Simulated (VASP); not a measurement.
# BN (Cm) in VASP: single point with PBEsol

Aim: the single point of BN with PBEsol.

All numbers are computed with VASP 6.6.1; they aren't measurements. Logs are shortened: lines on timing, memory, paths and dates and some standing lists are left out, and cuts for length are marked.

## Step 1: The cell of the first run

The structure is monoclinic, space group Cm (No. 8). The conventional cell has a = 13.109 Å, b = 2.512 Å, c = 4.399 Å, α = 90.00°, β = 90.52°, γ = 90.00°. B (site symmetry m) has 3 N at 1.43 to 1.54 Å within 1.9 Å. Within 1.9 Å of B (site symmetry m) lie 3 N at 1.44 to 1.48 Å. B (site symmetry m) has 3 N at 1.44 to 1.52 Å within 1.9 Å. B (site symmetry m) has 4 N at 1.53 to 1.57 Å within 2.0 Å. Within 2.0 Å of N (site symmetry m) lie 4 B at 1.52 to 1.57 Å. Within 1.9 Å of N (site symmetry m) lie 3 B at 1.43 to 1.56 Å. Within 1.9 Å of N (site symmetry m) lie 3 B at 1.44 to 1.53 Å. Within 1.9 Å of N (site symmetry m) lie 3 B at 1.44 to 1.48 Å.

## Step 2: Single point, PBEsol

INCAR reads:

```
PREC = Accurate ; ENCUT = 520
EDIFF = 1E-6 ; ISMEAR = 0
SIGMA = 0.01 ; LREAL = False
LASPH = True ; NELM = 80
ALGO = Normal ; ISIF = 2
LWAVE = False ; LCHARG = False
GGA = PS ; NBANDS = 26
```

KPOINTS reads:

```
Automatic mesh
0
Gamma
  4 4 2
  0.5 0.5 0.5
```

POSCAR reads:

```
BN
1.0
    6.6737450000      0.0000000000      0.0000000000
    6.2009928061      2.4670955685      0.0000000000
   -0.0391244785     -0.0074971490      4.3983226017
B N
4 4
Direct
    0.0000830000      0.0000830000      0.9988240000
    0.2000110000      0.2000110000      0.4277020000
    0.8657530000      0.8657530000      0.3805750000
    0.5315310000      0.5315310000      0.4982820000
    0.9807680000      0.9807680000      0.3431060000
    0.5061550000      0.5061550000      0.8431640000
    0.6468950000      0.6468950000      0.4437980000
    0.3123020000      0.3123020000      0.3930490000
```

Potentials or basis: VASP PAW PBE potentials, release 64 (B, N).

The run is started by

```
$ cat potpaw_PBE.64/B/POTCAR potpaw_PBE.64/N/POTCAR > POTCAR
$ mpirun -np 1 vasp_std > vasp.out
```

OUTCAR:

```text
PREC = Accurate
   ENCUT = 520
   EDIFF = 1E-6
   ISMEAR = 0
   LREAL = False
   LASPH = True
   NELM = 80
   ISIF = 2
   GGA = PS

 ion  position               nearest neighbor table
   1  0.000  0.000  0.999-   6 1.43   6 1.43   5 1.54
   2  0.200  0.200  0.428-   7 1.44   7 1.44   8 1.48
   3  0.866  0.866  0.381-   8 1.44   8 1.44   5 1.52
   4  0.532  0.532  0.498-   7 1.53   6 1.56   5 1.57   5 1.57
   5  0.981  0.981  0.343-   3 1.52   1 1.54   4 1.57   4 1.57
   6  0.506  0.506  0.843-   1 1.43   1 1.43   4 1.56
   7  0.647  0.647  0.444-   2 1.44   2 1.44   4 1.53
   8  0.312  0.312  0.393-   3 1.44   3 1.44   2 1.48

  LATTYP: Found a base centered monoclinic cell.
 ALAT       =    13.1089829552
 B/A-ratio  =     0.1916229756
 C/A-ratio  =     0.3355335052
 COS(beta)  =    -0.0090567895

  Lattice vectors:

 A1 = (   6.6737450000,   0.0000000000,   0.0000000000)
 A2 = (   6.2009928061,   2.4670955685,   0.0000000000)
 A3 = (  -0.0391244785,  -0.0074971490,   4.3983226017)

Analysis of symmetry for initial positions (statically):
=====================================================================
 Subroutine PRICEL returns:
 Original cell was already a primitive cell.

 Routine SETGRP: Setting up the symmetry group for a
 base centered monoclinic supercell.

 Subroutine GETGRP returns: Found  2 space group operations
 (whereof  2 operations were pure point group operations)
 out of a pool of  4 trial point group operations.

The static configuration has the point symmetry C_1h.

Analysis of symmetry for dynamics (positions and initial velocities):
=====================================================================
 Subroutine PRICEL returns:
 Original cell was already a primitive cell.

 Routine SETGRP: Setting up the symmetry group for a
 base centered monoclinic supercell.

 Subroutine GETGRP returns: Found  2 space group operations
 (whereof  2 operations were pure point group operations)
 out of a pool of  4 trial point group operations.

The dynamic configuration has the point symmetry C_1h.

 Subroutine INISYM returns: Found  2 space group operations
 (whereof  2 operations are pure point group operations),
 and found     1 'primitive' translations

----------------------------------------------------------------------------------------

                                     Primitive cell

  volume of cell :      72.4174

  direct lattice vectors                    reciprocal lattice vectors
     6.673745000  0.000000000  0.000000000     0.149840906 -0.376621966  0.000690913
     6.200992806  2.467095569  0.000000000     0.000000000  0.405334926  0.000690913
    -0.039124478 -0.007497149  4.398322602     0.000000000  0.000000000  0.227359403

  length of vectors
     6.673745000  6.673745000  4.398503000     0.405335515  0.405335515  0.227359403

  position of ions in fractional coordinates (direct lattice)
     0.000083000  0.000083000  0.998824000
     0.200011000  0.200011000  0.427702000
     0.865753000  0.865753000  0.380575000
     0.531531000  0.531531000  0.498282000
     0.980768000  0.980768000  0.343106000
     0.506155000  0.506155000  0.843164000
     0.646895000  0.646895000  0.443798000
     0.312302000  0.312302000  0.393049000

  ion indices of the primitive-cell ions
   primitive index   ion index
                 1           1
                 2           2
                 3           3
                 4           4
                 5           5
                 6           6
                 7           7
                 8           8

----------------------------------------------------------------------------------------

 KPOINTS: Automatic mesh

Automatic generation of k-mesh.
 Grid dimensions read from file:
 generate k-points for:    4    4    2

 Generating k-lattice:

  Cartesian coordinates                     Fractional coordinates (reciprocal lattice)
     0.037460227 -0.094155491  0.000172728     0.250000000 -0.000000000  0.000000000
     0.000000000  0.101333732  0.000172728     0.000000000  0.250000000  0.000000000
     0.000000000  0.000000000  0.113679701     0.000000000  0.000000000  0.500000000

  Length of vectors
     0.101333879  0.101333879  0.113679701

  Shift w.r.t. Gamma in fractional coordinates (k-lattice)
     0.500000000  0.500000000  0.500000000

 Subroutine IBZKPT returns following result:
 ===========================================

 Found     10 irreducible k-points:

 Following reciprocal coordinates:
            Coordinates               Weight
  0.125000  0.125000  0.250000      2.000000
  0.375000  0.125000  0.250000      4.000000
 -0.375000  0.125000  0.250000      4.000000
 -0.125000  0.125000  0.250000      4.000000
  0.375000  0.375000  0.250000      2.000000
 -0.375000  0.375000  0.250000      4.000000
 -0.125000  0.375000  0.250000      4.000000
 -0.375000 -0.375000  0.250000      2.000000
 -0.125000 -0.375000  0.250000      4.000000
 -0.125000 -0.125000  0.250000      2.000000
   k-points           NKPTS =     10   k-points in BZ     NKDIM =     10   number of bands    NBANDS=     26
   number of dos      NEDOS =    301   number of ions     NIONS =      8
   total plane-waves  NPLWV =  90000
   dimension x,y,z NGX =    50 NGY =   50 NGZ =   36
   dimension x,y,z NGXF=   100 NGYF=  100 NGZF=   72
   ions per type =               4   4
   NGX,Y,Z   is equivalent  to a cutoff of  12.46, 12.46, 13.61 a.u.
   NGXF,Y,Z  is equivalent  to a cutoff of  24.91, 24.91, 27.21 a.u.
 SYSTEM =  unknown system
   PREC   = accura    normal or accurate (medium, high low for compatibility)
   ISTART =      0    job   : 0-new  1-cont  2-samecut
   ICHARG =      2    charge: 1-file 2-atom 10-const
   ISPIN  =      1    spin polarized calculation?
   LNONCOLLINEAR =      F non collinear calculations
   LSORBIT =      F    spin-orbit coupling
   LASPH  =      T    aspherical Exc in radial PAW
   ENCUT  =  520.0 eV  38.22 Ry    6.18 a.u.  12.41 12.41  8.18*2*pi/ulx,y,z
   NELM   =     80;   NELMIN=  2; NELMDL= -5     # of ELM steps
   EDIFF  = 0.1E-05   stopping-criterion for ELM
   LREAL  =      F    real-space projection
   EDIFFG = 0.1E-04   stopping-criterion for IOM
   NSW    =      0    number of steps for IOM
   IBRION =     -1    ionic relax: 0-MD 1-quasi-New 2-CG
   NFREE  =      0    steps in history (QN), initial steepest desc. (CG)
   ISIF   =      2    stress and relaxation
   ISYM   =      2    0-nonsym 1-usesym 2-fastsym
   POTIM  = 0.5000    time-step for ionic-motion
   TEBEG  =    0.0;   TEEND  =   0.0 temperature during run
   PSTRESS=    0.0 pullay stress
   NELECT =      32.0000    total number of electrons
   NUPDOWN=      -1.0000    fix difference up-down
   EMIN   =  10.00;   EMAX   =-10.00  energy-range for DOS
   EFERMI =   0.00;   METHOD = LEGACY
   ISMEAR =     0;   SIGMA  =   0.01  broadening in eV -4-tet -1-fermi 0-gaus
   EFERMI_NEDOS =   21; number of points for ismear=-14 and -15
   IALGO  =     38    algorithm
   IMIX   =      4    mixing-type and parameters
     AMIX     =   0.40;   BMIX     =  1.00
     AMIX_MAG =   1.60;   BMIX_MAG =  1.00
  volume/ion in A,a.u.               =       9.05        61.09
  Fermi-wavevector in a.u.,A,eV,Ry     =   1.246935  2.356366 21.154988  1.554848
  Thomas-Fermi vector in A             =   2.381090
   LORBIT       =      0    0 simple, 1 ext, 2 COOP (PROOUT), +10 PAW based schemes
   GGA     = PS    functional components
   LHFCALC =     F    Hartree Fock is set to
   AEXX    =    0.0000 exact exchange contribution
   IVDW    =     0    specifies the selected vdW correction
   LEPSILON=     F    determine dielectric tensor
   LRPA    =     F    only Hartree local field effects (RPA)
 non-spin polarized calculation
 Gauss-broadening in eV      SIGMA  =   0.01
  energy-cutoff  :      520.00
  volume of cell :       72.42
 maximum number of plane-waves:      1960
 NGX is ok and might be reduce to    50
   NGX = 25   NGY = 25   NGZ = 17

 number of electron      32.0000002 magnetization

 Free energy of the ion-electron system (eV)
  ---------------------------------------------------
  ext. energy  EPLUGINS =         0.00000000
  ---------------------------------------------------
  free energy    TOTEN  =       -72.21211429 eV

  energy without entropy =      -72.21211429  energy(sigma->0) =      -72.21211429

 E-fermi :   3.1303     XC(G=0): -10.0845

 val. band max:        3.0325330170   @ k =  -0.3750   0.1250   0.2500
 cond. band min:       5.0082982357   @ k =  -0.1250   0.3750   0.2500
 fundamental gap:      1.9757652187
 Fermi energy:         3.1303377601

 k-point     1 :       0.1250    0.1250    0.2500
  band No.  band energies     occupation
      1     -15.9650      2.00000
      2     -14.2180      2.00000
      3     -13.3964      2.00000
      4     -12.6418      2.00000
      5      -6.0244      2.00000
      6      -4.9930      2.00000
[... 18 lines left out ...]
     25      13.2936      0.00000
     26      13.7795      0.00000

 k-point     2 :       0.3750    0.1250    0.2500
  band No.  band energies     occupation
      1     -14.9934      2.00000
      2     -13.6144      2.00000
      3     -12.6978      2.00000
      4     -11.8795      2.00000
      5      -5.7895      2.00000
      6      -5.1346      2.00000
[... 18 lines left out ...]
     25      14.7077      0.00000
     26      15.3965      0.00000

 k-point     3 :      -0.3750    0.1250    0.2500
  band No.  band energies     occupation
      1     -13.0370      2.00000
      2     -12.5922      2.00000
      3     -12.2161      2.00000
      4     -11.4885      2.00000
      5      -6.6227      2.00000
      6      -6.3122      2.00000
[... 166 lines left out ...]
 k-point     9 :      -0.1250   -0.3750    0.2500
  band No.  band energies     occupation
      1     -14.9833      2.00000
      2     -13.6950      2.00000
      3     -12.4857      2.00000
      4     -12.0293      2.00000
      5      -5.8004      2.00000
      6      -5.0575      2.00000
[... 18 lines left out ...]
     25      14.5867      0.00000
     26      15.3302      0.00000

 k-point    10 :      -0.1250   -0.1250    0.2500
  band No.  band energies     occupation
      1     -15.9590      2.00000
      2     -14.3067      2.00000
      3     -13.0698      2.00000
      4     -12.8981      2.00000
      5      -5.6911      2.00000
      6      -5.4700      2.00000
[... 18 lines left out ...]
     25      13.2613      0.00000
     26      13.9467      0.00000

------------------------ aborting loop because EDIFF is reached ----------------------------------------

  FORCE on cell =-STRESS in cart. coord.  units (eV):
  Direction    XX          YY          ZZ          XY          YZ          ZX
  --------------------------------------------------------------------------------------
  -------------------------------------------------------------------------------------
  Total       -1.5280451     -0.9687013     -1.0821652     -0.1112688      0.0121391      0.0633523
  in kB      -33.8068012    -21.4317586    -23.9420573     -2.4617359      0.2685687      1.4016190
  external PRESSURE =     -26.3935390 kB  Pullay stress =       0.0000000 kB

 VOLUME and BASIS-vectors are now :
 -----------------------------------------------------------------------------
  energy-cutoff  :      520.00
  volume of cell :       72.42
      direct lattice vectors                 reciprocal lattice vectors
     6.673745000  0.000000000  0.000000000     0.149840906 -0.376621966  0.000690913
     6.200992806  2.467095569  0.000000000     0.000000000  0.405334926  0.000690913
    -0.039124478 -0.007497149  4.398322602     0.000000000  0.000000000  0.227359403

 POSITION                                       TOTAL-FORCE (eV/Angst)
 -----------------------------------------------------------------------------------
     -0.03801     -0.00728      4.39315         0.010974      0.002103      0.043808
      2.55836      0.49024      1.88117         0.030865      0.005914     -0.011791
     11.13145      2.13304      1.67389         0.024206      0.004638      0.008475
      6.82383      1.30760      2.19160        -0.035760     -0.006852      0.031003
     12.61371      2.41708      1.50909         0.056384      0.010804     -0.010161
      6.48362      1.24241      3.70851        -0.003891     -0.000746     -0.079056
      8.31124      1.59262      1.95197        -0.003283     -0.000629      0.001701
      4.00543      0.76753      1.72876        -0.079495     -0.015233      0.016022
 -----------------------------------------------------------------------------------
    total drift:                                0.000916      0.000176      0.000065

  FREE ENERGIE OF THE ION-ELECTRON SYSTEM (eV)
  ---------------------------------------------------
  free  energy   TOTEN  =       -72.2121142932 eV

  energy  without entropy=      -72.2121142932  energy(sigma->0) =      -72.21211429
```

Run time: 84 s. Hardware: 1 thread of AMD EPYC 7R13 (Zen 3), shared host; peak memory 0.21 GiB.

Results:

```
Free energy            : -72.2121 eV
Pressure               : -2.6 GPa
Largest force          : 0.083 eV/Å
Band gap on the k mesh : 1.98 eV
```

Forces on the atoms (eV/Å):
```
B    0.011  0.002  0.044
B    0.031  0.006 -0.012
B    0.024  0.005  0.008
B   -0.036 -0.007  0.031
N    0.056  0.011 -0.010
N   -0.004 -0.001 -0.079
N   -0.003 -0.001  0.002
N   -0.079 -0.015  0.016
```

Stress tensor (GPa, compression positive):
```
-3.38 -0.25  0.14
-0.25 -2.14  0.03
 0.14  0.03 -2.39
```

Caveat: the k points lie up to 0.71 Å⁻¹ apart; the PAW data sets were made with another functional, which shifts forces and pressure a little; a shifted mesh leaves out Γ, where band edges can lie.
